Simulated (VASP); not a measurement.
# Li16S7 (a cell with a defect) in VASP: single point with PBE

Aim: the single point of Li16S7 (a cell with a defect) with PBE.

All numbers are computed with VASP 6.6.1; they aren't measurements. Logs are shortened: lines on timing, memory, paths and dates and some standing lists are left out, and cuts for length are marked.

## Step 1: The cell of the first run

The cell holds a defect, 23 atoms: a = 8.069 Å, b = 8.069 Å, c = 8.069 Å, α = 60.00°, β = 60.00°, γ = 60.00°.

## Step 2: Single point, PBE

Contents of INCAR:

```
SYSTEM = Li16S7
PREC = Accurate ; ENCUT = 520
EDIFF = 1E-6 ; ISMEAR = -1
SIGMA = 0.01 ; LREAL = Auto
LASPH = .TRUE. ; NELM = 100
ALGO = Normal ; ISIF = 2
LWAVE = .FALSE. ; LCHARG = .TRUE.
GGA = PE ; LELF = .TRUE.
LVHAR = .TRUE. ; NBANDS = 62
```

Contents of KPOINTS:

```
Automatic mesh
0
G
  3 3 3
  0 0 0
```

Contents of POSCAR:

```
Li16S7
1.0
    0.0000000000      5.7053755859      5.7053755859
    5.7053755859      0.0000000000      5.7053755859
    5.7053755859      5.7053755859      0.0000000000
Li S
16 7
Direct
    0.3694967593      0.3695012158      0.3711126681
    0.1240645897      0.1239126886      0.1257119838
    0.3696084997      0.3693806492      0.8930506003
    0.1241164807      0.1239386778      0.6295239491
    0.3695760792      0.8913399315      0.3711229331
    0.1241004492      0.6278212304      0.1255284527
    0.3721910543      0.8758970263      0.8776498916
    0.1086248600      0.6303827851      0.6321125731
    0.8914825774      0.3694443811      0.3711414512
    0.6279623460      0.1239686822      0.1257246792
    0.8760440441      0.3720347789      0.8774471776
    0.6304748577      0.1085182415      0.6321123372
    0.8760501738      0.8758605916      0.3737473754
    0.6305643234      0.6303046726      0.1101903272
    0.8759878661      0.8758393978      0.8776420598
    0.6304838606      0.6304386329      0.6320745883
    0.0000834874     -0.0000734635      0.0016079300
    0.0000229525     -0.0000892015      0.5016857926
    0.0000828404      0.4998167740      0.0016125569
    0.0000358011      0.4999989340      0.5015171668
    0.5001006188     -0.0001617394      0.0016912452
    0.5000003581     -0.0000347158      0.5016339750
    0.5000731072      0.4999132383      0.0015839727
```

Potentials or basis: VASP PAW PBE potentials, release 64 (Li_sv, S).

Command:

```bash
$ cat potpaw_PBE.64/Li_sv/POTCAR potpaw_PBE.64/S/POTCAR > POTCAR
$ mpirun -np 1 vasp_std > vasp.out
```

OUTCAR:

```text
SYSTEM = Li16S7
   PREC = Accurate
   ENCUT = 520
   EDIFF = 1E-6
   ISMEAR = -1
   LREAL = Auto
   LASPH = .TRUE.
   NELM = 100
   ISIF = 2
   GGA = PE

 ion  position               nearest neighbor table
   1  0.369  0.370  0.371-  20 2.44  23 2.44  22 2.44
   2  0.124  0.124  0.126-  17 2.45  19 2.48  18 2.48  21 2.48
   3  0.370  0.369  0.893-  19 2.44  23 2.44  21 2.44
   4  0.124  0.124  0.630-  17 2.45  22 2.48  18 2.48  20 2.48
   5  0.370  0.891  0.371-  21 2.44  18 2.44  22 2.44
   6  0.124  0.628  0.126-  17 2.45  19 2.48  23 2.48  20 2.48
   7  0.372  0.876  0.878-  17 2.45  21 2.48  23 2.48  22 2.48
   8  0.109  0.630  0.632-  19 2.44  18 2.44  20 2.44
   9  0.891  0.369  0.371-  20 2.44  19 2.44  18 2.44
  10  0.628  0.124  0.126-  17 2.45  22 2.48  23 2.48  21 2.48
  11  0.876  0.372  0.877-  17 2.45  20 2.48  23 2.48  19 2.48
  12  0.630  0.109  0.632-  22 2.44  18 2.44  21 2.44
  13  0.876  0.876  0.374-  17 2.45  20 2.48  18 2.48  22 2.48
  14  0.631  0.630  0.110-  23 2.44  19 2.44  21 2.44
  15  0.876  0.876  0.878-  17 2.45  21 2.48  18 2.48  19 2.48
  16  0.630  0.630  0.632-  23 2.44  22 2.44  20 2.44
  17  0.000  1.000  0.002-   2 2.45   4 2.45   6 2.45   7 2.45  11 2.45  10 2.45  13 2.45  15 2.45

  18  0.000  1.000  0.502-   8 2.44   9 2.44  12 2.44   5 2.44  15 2.48   4 2.48  13 2.48   2 2.48

  19  0.000  0.500  0.002-   8 2.44  14 2.44   3 2.44   9 2.44   2 2.48   6 2.48  11 2.48  15 2.48

  20  0.000  0.500  0.502-   1 2.44   9 2.44  16 2.44   8 2.44  13 2.48  11 2.48   6 2.48   4 2.48

  21  0.500  1.000  0.002-   5 2.44  14 2.44   3 2.44  12 2.44  15 2.48   7 2.48  10 2.48   2 2.48

  22  0.500  1.000  0.502-  12 2.44  16 2.44   1 2.44   5 2.44   4 2.48  10 2.48   7 2.48  13 2.48

  23  0.500  0.500  0.002-  14 2.44  16 2.44   1 2.44   3 2.44  10 2.48  11 2.48   6 2.48   7 2.48

  LATTYP: Found a face centered cubic cell.
 ALAT       =    11.4107511718

  Lattice vectors:

 A1 = (   0.0000000000,   5.7053755859,   5.7053755859)
 A2 = (   5.7053755859,   0.0000000000,   5.7053755859)
 A3 = (   5.7053755859,   5.7053755859,   0.0000000000)

Analysis of symmetry for initial positions (statically):
=====================================================================
 Subroutine PRICEL returns:
 Original cell was already a primitive cell.

 Routine SETGRP: Setting up the symmetry group for a
 face centered cubic supercell.

 Subroutine GETGRP returns: Found  1 space group operations
 (whereof  1 operations were pure point group operations)
 out of a pool of 48 trial point group operations.

The static configuration has the point symmetry C_1 .

Analysis of symmetry for dynamics (positions and initial velocities):
=====================================================================
 Subroutine PRICEL returns:
 Original cell was already a primitive cell.

 Routine SETGRP: Setting up the symmetry group for a
 face centered cubic supercell.

 Subroutine GETGRP returns: Found  1 space group operations
 (whereof  1 operations were pure point group operations)
 out of a pool of 48 trial point group operations.

The dynamic configuration has the point symmetry C_1 .

 Subroutine INISYM returns: Found  1 space group operations
 (whereof  1 operations are pure point group operations),
 and found     1 'primitive' translations

----------------------------------------------------------------------------------------

                                     Primitive cell

  volume of cell :     371.4349

  direct lattice vectors                    reciprocal lattice vectors
     0.000000000  5.705375586  5.705375586    -0.087636649  0.087636649  0.087636649
     5.705375586  0.000000000  5.705375586     0.087636649 -0.087636649  0.087636649
     5.705375586  5.705375586  0.000000000     0.087636649  0.087636649 -0.087636649

  length of vectors
     8.068619532  8.068619532  8.068619532     0.151791129  0.151791129  0.151791129

  position of ions in fractional coordinates (direct lattice)
     0.369496759  0.369501216  0.371112668
     0.124064590  0.123912689  0.125711984
     0.369608500  0.369380649  0.893050600
     0.124116481  0.123938678  0.629523949
     0.369576079  0.891339931  0.371122933
     0.124100449  0.627821230  0.125528453
[... 15 lines left out ...]
     0.500000358  0.999965284  0.501633975
     0.500073107  0.499913238  0.001583973

  ion indices of the primitive-cell ions
   primitive index   ion index
                 1           1
                 2           2
                 3           3
                 4           4
                 5           5
                 6           6
[... 15 lines left out ...]
                22          22
                23          23

----------------------------------------------------------------------------------------

 KPOINTS: Automatic mesh

Automatic generation of k-mesh.
 Grid dimensions read from file:
 generate k-points for:    3    3    3

 Generating k-lattice:

  Cartesian coordinates                     Fractional coordinates (reciprocal lattice)
    -0.029212216  0.029212216  0.029212216     0.333333333  0.000000000  0.000000000
     0.029212216 -0.029212216  0.029212216     0.000000000  0.333333333  0.000000000
     0.029212216  0.029212216 -0.029212216     0.000000000  0.000000000  0.333333333

  Length of vectors
     0.050597043  0.050597043  0.050597043

  Shift w.r.t. Gamma in fractional coordinates (k-lattice)
     0.000000000  0.000000000  0.000000000

 Subroutine IBZKPT returns following result:
 ===========================================

 Found     14 irreducible k-points:

 Following reciprocal coordinates:
            Coordinates               Weight
  0.000000  0.000000  0.000000      1.000000
  0.333333  0.000000  0.000000      2.000000
  0.000000  0.333333  0.000000      2.000000
  0.000000  0.000000  0.333333      2.000000
  0.333333  0.333333  0.333333      2.000000
  0.333333  0.333333  0.000000      2.000000
  0.000000  0.333333  0.333333      2.000000
  0.333333  0.000000  0.333333      2.000000
 -0.333333  0.333333  0.000000      2.000000
  0.000000 -0.333333  0.333333      2.000000
  0.333333  0.000000 -0.333333      2.000000
  0.333333  0.333333 -0.333333      2.000000
 -0.333333  0.333333 -0.333333      2.000000
  0.333333 -0.333333 -0.333333      2.000000
   k-points           NKPTS =     14   k-points in BZ     NKDIM =     14   number of bands    NBANDS=     62
   number of dos      NEDOS =    301   number of ions     NIONS =     23
   total plane-waves  NPLWV = 216000
   dimension x,y,z NGX =    60 NGY =   60 NGZ =   60
   dimension x,y,z NGXF=   120 NGYF=  120 NGZF=  120
   ions per type =              16   7
   NGX,Y,Z   is equivalent  to a cutoff of  12.36, 12.36, 12.36 a.u.
   NGXF,Y,Z  is equivalent  to a cutoff of  24.72, 24.72, 24.72 a.u.
 SYSTEM =  Li16S7
   PREC   = accura    normal or accurate (medium, high low for compatibility)
   ISTART =      0    job   : 0-new  1-cont  2-samecut
   ICHARG =      2    charge: 1-file 2-atom 10-const
   ISPIN  =      1    spin polarized calculation?
   LNONCOLLINEAR =      F non collinear calculations
   LSORBIT =      F    spin-orbit coupling
   LASPH  =      T    aspherical Exc in radial PAW
   ENCUT  =  520.0 eV  38.22 Ry    6.18 a.u.  15.00 15.00 15.00*2*pi/ulx,y,z
   NELM   =    100;   NELMIN=  2; NELMDL= -5     # of ELM steps
   EDIFF  = 0.1E-05   stopping-criterion for ELM
   LREAL  =      T    real-space projection
   EDIFFG = 0.1E-04   stopping-criterion for IOM
   NSW    =      0    number of steps for IOM
   IBRION =     -1    ionic relax: 0-MD 1-quasi-New 2-CG
   NFREE  =      0    steps in history (QN), initial steepest desc. (CG)
   ISIF   =      2    stress and relaxation
   ISYM   =      2    0-nonsym 1-usesym 2-fastsym
   POTIM  = 0.5000    time-step for ionic-motion
   TEBEG  =    0.0;   TEEND  =   0.0 temperature during run
   PSTRESS=    0.0 pullay stress
   NELECT =      90.0000    total number of electrons
   NUPDOWN=      -1.0000    fix difference up-down
   EMIN   =  10.00;   EMAX   =-10.00  energy-range for DOS
   EFERMI =   0.00;   METHOD = LEGACY
   ISMEAR =    -1;   SIGMA  =   0.01  broadening in eV -4-tet -1-fermi 0-gaus
   EFERMI_NEDOS =   21; number of points for ismear=-14 and -15
   IALGO  =     38    algorithm
   IMIX   =      4    mixing-type and parameters
     AMIX     =   0.40;   BMIX     =  1.00
     AMIX_MAG =   1.60;   BMIX_MAG =  1.00
  volume/ion in A,a.u.               =      16.15       108.98
  Fermi-wavevector in a.u.,A,eV,Ry     =   1.020614  1.928680 14.172543  1.041652
  Thomas-Fermi vector in A             =   2.154193
   LORBIT       =      0    0 simple, 1 ext, 2 COOP (PROOUT), +10 PAW based schemes
   GGA     = PE    functional components
   LHFCALC =     F    Hartree Fock is set to
   AEXX    =    0.0000 exact exchange contribution
   IVDW    =     0    specifies the selected vdW correction
   LEPSILON=     F    determine dielectric tensor
   LRPA    =     F    only Hartree local field effects (RPA)
 non-spin polarized calculation
  energy-cutoff  :      520.00
  volume of cell :      371.43
 maximum number of plane-waves:     10053
   NGX = 29   NGY = 29   NGZ = 29

 number of electron      90.0000001 magnetization

 Free energy of the ion-electron system (eV)
  ---------------------------------------------------
  ext. energy  EPLUGINS =         0.00000000
  ---------------------------------------------------
  free energy    TOTEN  =       -87.02244105 eV

  energy without entropy =      -87.02244105  energy(sigma->0) =      -87.02244105

 E-fermi :   3.9511     XC(G=0):  -8.2708

 val. band max:        3.5739959254   @ k =   0.3333   0.3333  -0.3333
 cond. band min:       4.4289163830   @ k =   0.0000   0.0000   0.0000
 fundamental gap:      0.8549204577
 Fermi energy:         3.9510690033

 k-point     1 :       0.0000    0.0000    0.0000
  band No.  band energies     occupation
      1     -43.3274      2.00000
      2     -43.3184      2.00000
      3     -43.3183      2.00000
      4     -43.3183      2.00000
      5     -43.3110      2.00000
      6     -43.3109      2.00000
[... 829 lines left out ...]
     56       7.6947      0.00000
     57       7.8083      0.00000
 [bands above 57 left out]

------------------------ aborting loop because EDIFF is reached ----------------------------------------

  FORCE on cell =-STRESS in cart. coord.  units (eV):
  Direction    XX          YY          ZZ          XY          YZ          ZX
  --------------------------------------------------------------------------------------
  -------------------------------------------------------------------------------------
  Total       -0.0085382     -0.0079444     -0.0121281      0.0084489      0.0012878      0.0008792
  in kB       -0.0368295     -0.0342681     -0.0523145      0.0364441      0.0055550      0.0037925
  external PRESSURE =      -0.0411374 kB  Pullay stress =       0.0000000 kB

 VOLUME and BASIS-vectors are now :
 -----------------------------------------------------------------------------
  energy-cutoff  :      520.00
  volume of cell :      371.43
      direct lattice vectors                 reciprocal lattice vectors
     0.000000000  5.705375586  5.705375586    -0.087636649  0.087636649  0.087636649
     5.705375586  0.000000000  5.705375586     0.087636649 -0.087636649  0.087636649
     5.705375586  5.705375586  0.000000000     0.087636649  0.087636649 -0.087636649

 POSITION                                       TOTAL-FORCE (eV/Angst)
 -----------------------------------------------------------------------------------
      4.22548      4.22545      4.21626         0.174062      0.174989      0.174470
      1.42420      1.42507      1.41480         0.000852      0.000675      0.001902
      7.20264      7.20394      4.21621        -0.172703     -0.171664      0.174376
      4.29879      4.29980      1.41525        -0.001477     -0.002428      0.001654
      7.20282      4.22597      7.19400        -0.170601      0.174904     -0.172288
      4.29814      1.42423      4.29000        -0.000168      0.001799     -0.000794
[... 15 lines left out ...]
      8.56719      5.71470      8.55787        -0.002015     -0.000329      0.000382
      2.86123      2.86214      5.70530        -0.001425     -0.001912     -0.000468
 -----------------------------------------------------------------------------------
    total drift:                               -0.015731     -0.013988     -0.000102

  FREE ENERGIE OF THE ION-ELECTRON SYSTEM (eV)
  ---------------------------------------------------
  free  energy   TOTEN  =       -87.0224410515 eV

  energy  without entropy=      -87.0224410515  energy(sigma->0) =      -87.02244105
```

It took 12 min on 1 thread of Intel Xeon Platinum 8259CL at 2.50GHz (Skylake/Cascade Lake), shared host; peak memory 0.56 GiB.

Results:

- Free energy: -87.0224 eV
- Largest force: 0.302 eV/Å
- Band gap on the k mesh: 0.85 eV

Forces in eV/Å, atoms in the order of the input:
```
Li   0.174  0.175  0.174
Li   0.001  0.001  0.002
Li  -0.173 -0.172  0.174
Li  -0.001 -0.002  0.002
Li  -0.171  0.175 -0.172
Li   0.000  0.002 -0.001
Li  -0.002  0.001  0.000
Li  -0.172  0.174  0.172
Li   0.174 -0.171 -0.172
Li   0.000 -0.001 -0.001
Li   0.002  0.000  0.001
Li   0.174 -0.170  0.172
Li   0.001  0.000 -0.002
Li   0.175  0.174 -0.173
Li  -0.001 -0.002 -0.001
Li  -0.172 -0.172 -0.174
S   -0.002 -0.002 -0.001
S   -0.003 -0.002  0.000
S    0.000 -0.002  0.001
S   -0.001  0.000 -0.001
S   -0.001 -0.003  0.000
S   -0.002  0.000  0.000
S   -0.001 -0.002  0.000
```

Caveat: the cutoff is under 1.25 times the usual one of these potentials, so pressure, stress and relaxed cells hold a basis-set (Pulay) error.
